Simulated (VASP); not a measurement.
# ZrTi2 (P1) in VASP: a series of runs

Runs on ZrTi2. Level: PBEsol. Tasks: single point.

Program: VASP 6.6.1. These are calculated values, not measurements. Logs are shortened: lines on timing, memory, paths and dates and some standing lists are left out, and cuts for length are marked.

## 1. The cell of the first run

The typed cell holds 3 atoms: a = 4.798 Å, b = 4.835 Å, c = 2.998 Å, α = 91.61°, β = 89.05°, γ = 120.17°.

## 2. Single point, PBEsol

File INCAR:

```
SYSTEM = ZrTi2
PREC     = Accurate       ! precision mode
ENCUT    = 520            ! plane-wave cutoff, eV
EDIFF    = 1E-6           ! SCF threshold, eV
ISMEAR   = 0              ! smearing method
SIGMA    = 0.1            ! smearing width, eV
LREAL    = .FALSE.        ! projectors in reciprocal space
LASPH    = .TRUE.         ! aspherical terms in the spheres
NELM     = 80             ! most SCF steps
ALGO     = Normal         ! electronic algorithm
ISIF     = 2              ! what is computed and relaxed
LWAVE    = .FALSE.        ! write WAVECAR
LCHARG   = .FALSE.        ! write CHGCAR
GGA      = PS             ! functional
NBANDS   = 25             ! bands
```

File KPOINTS:

```
regular mesh
0
G
  1 1 1
  0 0 0
```

File POSCAR:

```
ZrTi2
1.0
    4.7973487965     -0.0179713632      0.0393372044
   -2.4142380553      4.1890904121     -0.0670729975
    0.0250077863     -0.0347984368      2.9980493073
Zr Ti
1 2
Direct
   -0.0278859330     -0.0043260127      0.0067747195
    0.6537206647      0.3133868414      0.4919477632
    0.3546570303      0.6749130545      0.5096248084
```

Potentials or basis: VASP PAW PBE potentials, release 64 (Zr_sv, Ti_sv).

Launch:

```sh
$ cat potpaw_PBE.64/Zr_sv/POTCAR potpaw_PBE.64/Ti_sv/POTCAR > POTCAR
$ mpirun -np 1 vasp_gam > vasp.out
```

OUTCAR:

```text
SYSTEM = ZrTi2
   PREC = Accurate
   ENCUT = 520
   EDIFF = 1E-6
   ISMEAR = 0
   LREAL = .FALSE.
   LASPH = .TRUE.
   NELM = 80
   ISIF = 2
   GGA = PS

 ion  position               nearest neighbor table
   1  0.972  0.996  0.007-   3 2.97   3 2.97   2 2.99   2 3.11   2 3.19   3 3.19   2 3.21   2 3.22
                             2 3.23   3 3.24   3 3.26   3 3.34
   2  0.654  0.313  0.492-   3 2.67   3 2.76   3 2.91   1 2.99   1 3.11   1 3.19   1 3.21   1 3.22
                             1 3.23
   3  0.355  0.675  0.510-   2 2.67   2 2.76   2 2.91   1 2.97   1 2.97   1 3.19   1 3.24   1 3.26
                             1 3.34

  LATTYP: Found a triclinic cell.
 ALAT       =     5.6330227606
 B/A-ratio  =     1.4725743578
 C/A-ratio  =     0.5322818088
 COS(alpha) =     0.0028074692
 COS(beta)  =     0.5222932167
 COS(gamma) =     0.7384427827

  Lattice vectors:

 A1 = (  -2.4081185275,  -4.1363206121,  -2.9703135142)
 A2 = (  -7.1804595377,  -4.1531476857,  -0.0116014113)
 A3 = (  -0.0250077863,   0.0347984368,  -2.9980493073)

Analysis of symmetry for initial positions (statically):
=====================================================================
 Subroutine PRICEL returns:
 Original cell was already a primitive cell.

 Routine SETGRP: Setting up the symmetry group for a
 triclinic supercell.

 Subroutine GETGRP returns: Found  1 space group operations
 (whereof  1 operations were pure point group operations)
 out of a pool of  2 trial point group operations.

The static configuration has the point symmetry C_1 .

Analysis of symmetry for dynamics (positions and initial velocities):
=====================================================================
 Subroutine PRICEL returns:
 Original cell was already a primitive cell.

 Routine SETGRP: Setting up the symmetry group for a
 triclinic supercell.

 Subroutine GETGRP returns: Found  1 space group operations
 (whereof  1 operations were pure point group operations)
 out of a pool of  2 trial point group operations.

The dynamic configuration has the point symmetry C_1 .

 Subroutine INISYM returns: Found  1 space group operations
 (whereof  1 operations are pure point group operations),
 and found     1 'primitive' translations

----------------------------------------------------------------------------------------

                                     Primitive cell

  volume of cell :      60.1083

  direct lattice vectors                    reciprocal lattice vectors
     4.797348796 -0.017971363  0.039337204     0.208902283  0.120388113 -0.000345180
    -2.414238055  4.189090412 -0.067072997     0.000873592  0.239263120  0.002769846
     0.025007786 -0.034798437  2.998049307    -0.002721449  0.003773241  0.333616715

  length of vectors
     4.797543732  4.835444411  2.998355544     0.241109064  0.239280747  0.333649151

  position of ions in fractional coordinates (direct lattice)
     0.972114067  0.995673987  0.006774720
     0.653720665  0.313386841  0.491947763
     0.354657030  0.674913055  0.509624808

  ion indices of the primitive-cell ions
   primitive index   ion index
                 1           1
                 2           2
                 3           3

----------------------------------------------------------------------------------------

 KPOINTS: regular mesh

Automatic generation of k-mesh.
 Grid dimensions read from file:
 generate k-points for:    1    1    1

 Generating k-lattice:

  Cartesian coordinates                     Fractional coordinates (reciprocal lattice)
     0.208902283  0.120388113 -0.000345180     1.000000000 -0.000000000 -0.000000000
     0.000873592  0.239263120  0.002769846     0.000000000  1.000000000  0.000000000
    -0.002721449  0.003773241  0.333616715    -0.000000000 -0.000000000  1.000000000

  Length of vectors
     0.241109064  0.239280747  0.333649151

  Shift w.r.t. Gamma in fractional coordinates (k-lattice)
     0.000000000  0.000000000  0.000000000

 Subroutine IBZKPT returns following result:
 ===========================================

 Found      1 irreducible k-points:

 Following reciprocal coordinates:
            Coordinates               Weight
  0.000000  0.000000  0.000000      1.000000
   k-points           NKPTS =      1   k-points in BZ     NKDIM =      1   number of bands    NBANDS=     25
   number of dos      NEDOS =    301   number of ions     NIONS =      3
   total plane-waves  NPLWV =  31104
   dimension x,y,z NGX =    36 NGY =   36 NGZ =   24
   dimension x,y,z NGXF=    72 NGYF=   72 NGZF=   48
   ions per type =               1   2
   NGX,Y,Z   is equivalent  to a cutoff of  12.47, 12.38, 13.31 a.u.
   NGXF,Y,Z  is equivalent  to a cutoff of  24.95, 24.75, 26.61 a.u.
 SYSTEM =  ZrTi2
   PREC   = accura    normal or accurate (medium, high low for compatibility)
   ISTART =      0    job   : 0-new  1-cont  2-samecut
   ICHARG =      2    charge: 1-file 2-atom 10-const
   ISPIN  =      1    spin polarized calculation?
   LNONCOLLINEAR =      F non collinear calculations
   LSORBIT =      F    spin-orbit coupling
   LASPH  =      T    aspherical Exc in radial PAW
   ENCUT  =  520.0 eV  38.22 Ry    6.18 a.u.   8.92  8.99  5.57*2*pi/ulx,y,z
   NELM   =     80;   NELMIN=  2; NELMDL= -5     # of ELM steps
   EDIFF  = 0.1E-05   stopping-criterion for ELM
   LREAL  =      F    real-space projection
   EDIFFG = 0.1E-04   stopping-criterion for IOM
   NSW    =      0    number of steps for IOM
   IBRION =     -1    ionic relax: 0-MD 1-quasi-New 2-CG
   NFREE  =      0    steps in history (QN), initial steepest desc. (CG)
   ISIF   =      2    stress and relaxation
   ISYM   =      2    0-nonsym 1-usesym 2-fastsym
   POTIM  = 0.5000    time-step for ionic-motion
   TEBEG  =    0.0;   TEEND  =   0.0 temperature during run
   PSTRESS=    0.0 pullay stress
   NELECT =      36.0000    total number of electrons
   NUPDOWN=      -1.0000    fix difference up-down
   EMIN   =  10.00;   EMAX   =-10.00  energy-range for DOS
   EFERMI =   0.00;   METHOD = LEGACY
   ISMEAR =     0;   SIGMA  =   0.10  broadening in eV -4-tet -1-fermi 0-gaus
   EFERMI_NEDOS =   21; number of points for ismear=-14 and -15
   IALGO  =     38    algorithm
   IMIX   =      4    mixing-type and parameters
     AMIX     =   0.40;   BMIX     =  1.00
     AMIX_MAG =   1.60;   BMIX_MAG =  1.00
  volume/ion in A,a.u.               =      20.04       135.21
  Fermi-wavevector in a.u.,A,eV,Ry     =   1.379952  2.607732 25.909151  1.904269
  Thomas-Fermi vector in A             =   2.504874
   LORBIT       =      0    0 simple, 1 ext, 2 COOP (PROOUT), +10 PAW based schemes
   GGA     = PS    functional components
   LHFCALC =     F    Hartree Fock is set to
   AEXX    =    0.0000 exact exchange contribution
   IVDW    =     0    specifies the selected vdW correction
   LEPSILON=     F    determine dielectric tensor
   LRPA    =     F    only Hartree local field effects (RPA)
 non-spin polarized calculation
 Gauss-broadening in eV      SIGMA  =   0.10
  energy-cutoff  :      520.00
  volume of cell :       60.11
 maximum number of plane-waves:       813
 NGX is ok and might be reduce to    36
   NGX = 17   NGY = 17   NGZ = 11

 number of electron      36.0000007 magnetization

 Free energy of the ion-electron system (eV)
  ---------------------------------------------------
  ext. energy  EPLUGINS =         0.00000000
  ---------------------------------------------------
  free energy    TOTEN  =       -25.73673296 eV

  energy without entropy =      -25.60804291  energy(sigma->0) =      -25.67238794

 E-fermi :   7.7654     XC(G=0): -11.2762

 val. band max:        7.7333634743   @ k =   0.0000   0.0000   0.0000
 cond. band min:       7.7808736651   @ k =   0.0000   0.0000   0.0000
 fundamental gap:      0.0475101908
 Fermi energy:         7.7654422228

 k-point     1 :       0.0000    0.0000    0.0000
  band No.  band energies     occupation
      1     -48.7592      2.00000
      2     -48.6442      2.00000
      3     -40.3329      2.00000
      4     -25.2482      2.00000
      5     -25.1683      2.00000
      6     -25.1408      2.00000
[... 17 lines left out ...]
     24       9.4743      0.00000
     25       9.7293      0.00000

------------------------ aborting loop because EDIFF is reached ----------------------------------------

  FORCE on cell =-STRESS in cart. coord.  units (eV):
  Direction    XX          YY          ZZ          XY          YZ          ZX
  --------------------------------------------------------------------------------------
  -------------------------------------------------------------------------------------
  Total        4.9341258      9.2711607     -7.4334768     -2.3765294      0.3246036     -0.7019202
  in kB      131.5183045    247.1212507   -198.1380897    -63.3459973      8.6522557    -18.7095651
  external PRESSURE =      60.1671552 kB  Pullay stress =       0.0000000 kB

 VOLUME and BASIS-vectors are now :
 -----------------------------------------------------------------------------
  energy-cutoff  :      520.00
  volume of cell :       60.11
      direct lattice vectors                 reciprocal lattice vectors
     4.797348796 -0.017971363  0.039337204     0.208902283  0.120388113 -0.000345180
    -2.414238055  4.189090412 -0.067072997     0.000873592  0.239263120  0.002769846
     0.025007786 -0.034798437  2.998049307    -0.002721449  0.003773241  0.333616715

 POSITION                                       TOTAL-FORCE (eV/Angst)
 -----------------------------------------------------------------------------------
      2.25995      4.15326     -0.00823         0.020061      0.053974     -0.293827
      2.39184      1.28394      1.47958         0.662414      1.421928      0.020425
      0.08476      2.80316      1.49656        -0.682475     -1.475902      0.273402
 -----------------------------------------------------------------------------------
    total drift:                                0.000884      0.000103     -0.000154

  FREE ENERGIE OF THE ION-ELECTRON SYSTEM (eV)
  ---------------------------------------------------
  free  energy   TOTEN  =       -25.7367329646 eV

  energy  without entropy=      -25.6080429103  energy(sigma->0) =      -25.67238794
```

Wall time 4.4 s (1 thread of Intel Xeon 6975P-C (Granite Rapids), shared host); peak memory 0.16 GiB.

Results:

```yaml
Free_energy: -25.7367 eV
Pressure: 6.0 GPa
Largest_force: 1.649 eV/Å
```

Forces in eV/Å, atoms in the order of the input:
```
Zr   0.020  0.054 -0.294
Ti   0.662  1.422  0.020
Ti  -0.682 -1.476  0.273
```

Caveat: the k points lie up to 2.10 Å⁻¹ apart, too coarse for converged energies, forces and pressures; the PAW data sets were made with another functional, which shifts forces and pressure a little.

## 3. Single point, PBEsol

File INCAR:

```
PREC = Accurate
ENCUT = 520
EDIFF = 1E-6
ISMEAR = 0
SIGMA = 0.1
LREAL = False
LASPH = True
NELM = 60
ALGO = Normal
ISIF = 2
LWAVE = False
LCHARG = True
GGA = PS
LELF = True
LVHAR = True
NBANDS = 25
```

File KPOINTS:

```
Automatic mesh
0
Gamma
  2 2 2
```

POSCAR is that of step 2.

Potentials or basis: VASP PAW PBE potentials, release 64 (Zr_sv, Ti_sv).

Launch:

```sh
$ cat potpaw_PBE.64/Zr_sv/POTCAR potpaw_PBE.64/Ti_sv/POTCAR > POTCAR
$ mpirun -np 1 vasp_std > vasp.out
```

OUTCAR:

```text
PREC = Accurate
   ENCUT = 520
   EDIFF = 1E-6
   ISMEAR = 0
   LREAL = False
   LASPH = True
   NELM = 60
   ISIF = 2
   GGA = PS

 ion  position               nearest neighbor table
   1  0.972  0.996  0.007-   3 2.97   3 2.97   2 2.99   2 3.11   2 3.19   3 3.19   2 3.21   2 3.22
                             2 3.23   3 3.24   3 3.26   3 3.34
   2  0.654  0.313  0.492-   3 2.67   3 2.76   3 2.91   1 2.99   1 3.11   1 3.19   1 3.21   1 3.22
                             1 3.23
   3  0.355  0.675  0.510-   2 2.67   2 2.76   2 2.91   1 2.97   1 2.97   1 3.19   1 3.24   1 3.26
                             1 3.34

  LATTYP: Found a triclinic cell.
[... 408 lines left out ...]
  --------------------------------------------------------------------------------------
  -------------------------------------------------------------------------------------
  Total       -1.1817040     -1.8925433    -10.3931178      0.4811856      0.4600339     -0.4417268
  in kB      -31.4981250    -50.4454284   -277.0268300     12.8259213     12.2621259    -11.7741545
  external PRESSURE =    -119.6567945 kB  Pullay stress =       0.0000000 kB

 VOLUME and BASIS-vectors are now :
 -----------------------------------------------------------------------------
  energy-cutoff  :      520.00
  volume of cell :       60.11
      direct lattice vectors                 reciprocal lattice vectors
     4.797348796 -0.017971363  0.039337204     0.208902283  0.120388113 -0.000345180
    -2.414238055  4.189090412 -0.067072997     0.000873592  0.239263120  0.002769846
     0.025007786 -0.034798437  2.998049307    -0.002721449  0.003773241  0.333616715

 POSITION                                       TOTAL-FORCE (eV/Angst)
 -----------------------------------------------------------------------------------
      2.25995      4.15326     -0.00823        -0.032983      0.166828     -0.075921
      2.39184      1.28394      1.47958         0.178202      0.334891      0.072445
      0.08476      2.80316      1.49656        -0.145219     -0.501718      0.003476
 -----------------------------------------------------------------------------------
    total drift:                                0.000219     -0.000449     -0.000020

  FREE ENERGIE OF THE ION-ELECTRON SYSTEM (eV)
  ---------------------------------------------------
  free  energy   TOTEN  =       -25.9977830976 eV

  energy  without entropy=      -25.9792487994  energy(sigma->0) =      -25.98851595
```

Run time: 8.7 s. Hardware: 1 thread of Intel Xeon 6975P-C (Granite Rapids), shared host; peak memory 0.17 GiB.

What came out:

| Quantity | Value |
| --- | --- |
| Free energy | -25.9978 eV |
| Pressure | -12.0 GPa |
| Largest force | 0.522 eV/Å |

Forces on the atoms (eV/Å):
```
Zr  -0.033  0.167 -0.076
Ti   0.178  0.335  0.072
Ti  -0.145 -0.502  0.003
```

Stress tensor (GPa, compression positive):
```
 -3.15   1.28  -1.18
  1.28  -5.04   1.23
 -1.18   1.23 -27.70
```

Caveat: the k points lie up to 1.05 Å⁻¹ apart, too coarse for converged energies, forces and pressures; the PAW data sets were made with another functional, which shifts forces and pressure a little.

## 4. Single point, PBEsol

File INCAR:

```
ALGO     = Normal         # electronic algorithm
EDIFF    = 1E-6           # SCF threshold, eV
ENCUT    = 520            # plane-wave cutoff, eV
GGA      = PS             # functional
ISIF     = 2              # what is computed and relaxed
ISMEAR   = 0              # smearing method
LASPH    = True           # aspherical terms in the spheres
LCHARG   = False          # write CHGCAR
LREAL    = False          # projectors in reciprocal space
LWAVE    = False          # write WAVECAR
NBANDS   = 25             # bands
NELM     = 100            # most SCF steps
PREC     = Accurate       # precision mode
SIGMA    = 0.1            # smearing width, eV
```

File KPOINTS:

```
k-points
0
Gamma
  2 2 4
```

POSCAR is that of step 3.

Launch:

```sh
$ cat potpaw_PBE.64/Zr_sv/POTCAR potpaw_PBE.64/Ti_sv/POTCAR > POTCAR
$ mpirun -np 1 vasp_std > vasp.out
```

Run time: 9.9 s. Hardware: 1 thread of Intel Xeon 6975P-C (Granite Rapids), shared host; peak memory 0.17 GiB.

Results (log left out):

* Free energy: -25.3504 eV
* Pressure: -7.0 GPa
* Largest force: 0.813 eV/Å

Forces in eV/Å, atoms in the order of the input:
```
Zr   0.268  0.092 -0.123
Ti   0.258  0.528  0.141
Ti  -0.526 -0.620 -0.018
```

Stress tensor (GPa, compression positive):
```
-4.82  1.66 -0.68
 1.66 -8.19  0.42
-0.68  0.42 -8.02
```

Levels at points of the mesh, in eV from the Fermi level:
| k point | band 14 | band 15 | band 16 | band 17 | band 18 | band 19 | band 20 | band 21 | band 22 | band 23 |
| --- | --- | --- | --- | --- | --- | --- | --- | --- | --- | --- |
| (0.00, 0.00, 0.00) | -2.09 | -0.93 | -0.91 | -0.31 | -0.15 | 0.02 | 0.78 | 1.42 | 1.48 | 1.54 |
| (0.50, 0.00, 0.00) | -3.27 | -2.61 | -0.46 | -0.29 | -0.02 | 0.18 | 0.44 | 1.07 | 1.16 | 1.81 |
| (0.00, 0.50, 0.00) | -3.21 | -2.68 | -0.67 | -0.32 | -0.13 | 0.31 | 0.70 | 1.05 | 1.27 | 1.76 |
| (0.50, 0.50, 0.00) | -3.24 | -2.66 | -0.60 | -0.37 | -0.09 | 0.25 | 0.71 | 1.03 | 1.25 | 1.79 |
| (0.00, 0.00, 0.50) | -1.96 | -1.90 | -1.89 | -1.85 | -1.68 | 0.89 | 1.08 | 1.17 | 1.52 | 3.68 |
| (0.50, 0.00, 0.50) | -2.09 | -1.33 | -1.24 | -0.41 | -0.15 | 0.73 | 0.81 | 0.96 | 1.12 | 1.90 |
| (0.00, 0.50, 0.50) | -2.24 | -1.61 | -1.09 | -0.50 | -0.39 | 0.31 | 0.80 | 0.94 | 1.26 | 2.52 |
| (0.50, 0.50, 0.50) | -2.18 | -1.45 | -1.17 | -0.51 | -0.33 | 0.41 | 0.85 | 0.92 | 1.14 | 2.41 |

Caveat: the k points lie up to 0.75 Å⁻¹ apart; the PAW data sets were made with another functional, which shifts forces and pressure a little.

## 5. Single point, PBEsol

File INCAR:

```
PREC = Accurate
ENCUT = 520
EDIFF = 1E-7
ISMEAR = 0
SIGMA = 0.1
LREAL = False
LASPH = True
NELM = 80
ALGO = Normal
ISIF = 2
LWAVE = False
LCHARG = True
GGA = PS
LELF = True
LVHAR = True
NBANDS = 25
```

File KPOINTS:

```
Automatic mesh
0
Gamma
  4 4 4
```

POSCAR is that of step 4.

Launch:

```sh
$ cat potpaw_PBE.64/Zr_sv/POTCAR potpaw_PBE.64/Ti_sv/POTCAR > POTCAR
$ mpirun -np 1 vasp_std > vasp.out
```

Run time: 26 s. Hardware: 1 thread of Intel Xeon 6975P-C (Granite Rapids), shared host; peak memory 0.2 GiB.

Results (log left out):

| Quantity | Value |
| --- | --- |
| Free energy | -25.5334 eV |
| Pressure | -6.4 GPa |
| Largest force | 0.689 eV/Å |
| Band gap on the k mesh | zero (bands 18 and 19 overlap by 0.26 eV) |

Forces on the atoms (eV/Å):
```
Zr   0.630  0.045 -0.132
Ti  -0.123  0.423  0.121
Ti  -0.506 -0.468  0.011
```

Stress tensor (GPa, compression positive):
```
-6.46  0.92 -0.76
 0.92 -8.49  0.72
-0.76  0.72 -4.35
```

Levels at points of the mesh, in eV from the Fermi level:
```
           k point  band 15  band 16  band 17  band 18  band 19  band 20  band 21  band 22
(0.00, 0.00, 0.00)    -0.99    -0.98    -0.41    -0.25    -0.14     0.69     1.29     1.37
(0.50, 0.00, 0.00)    -2.67    -0.56    -0.39    -0.13     0.07     0.35     0.94     1.10
(0.00, 0.50, 0.00)    -2.74    -0.77    -0.44    -0.28     0.25     0.61     0.93     1.21
(0.50, 0.50, 0.00)    -2.73    -0.69    -0.49    -0.24     0.18     0.63     0.91     1.18
(0.00, 0.00, 0.50)    -1.96    -1.94    -1.90    -1.78     0.73     0.93     1.01     1.36
(0.50, 0.00, 0.50)    -1.46    -1.27    -0.52    -0.28     0.64     0.74     0.88     1.02
(0.00, 0.50, 0.50)    -1.64    -1.23    -0.63    -0.51     0.22     0.72     0.84     1.22
(0.50, 0.50, 0.50)    -1.48    -1.30    -0.63    -0.45     0.32     0.77     0.83     1.08
```

Caveat: the k points lie up to 0.52 Å⁻¹ apart; the PAW data sets were made with another functional, which shifts forces and pressure a little.

(Part 1 of 2 ends here.)

The gap in the log of VASP goes by the Fermi energy; the results here count the filled bands.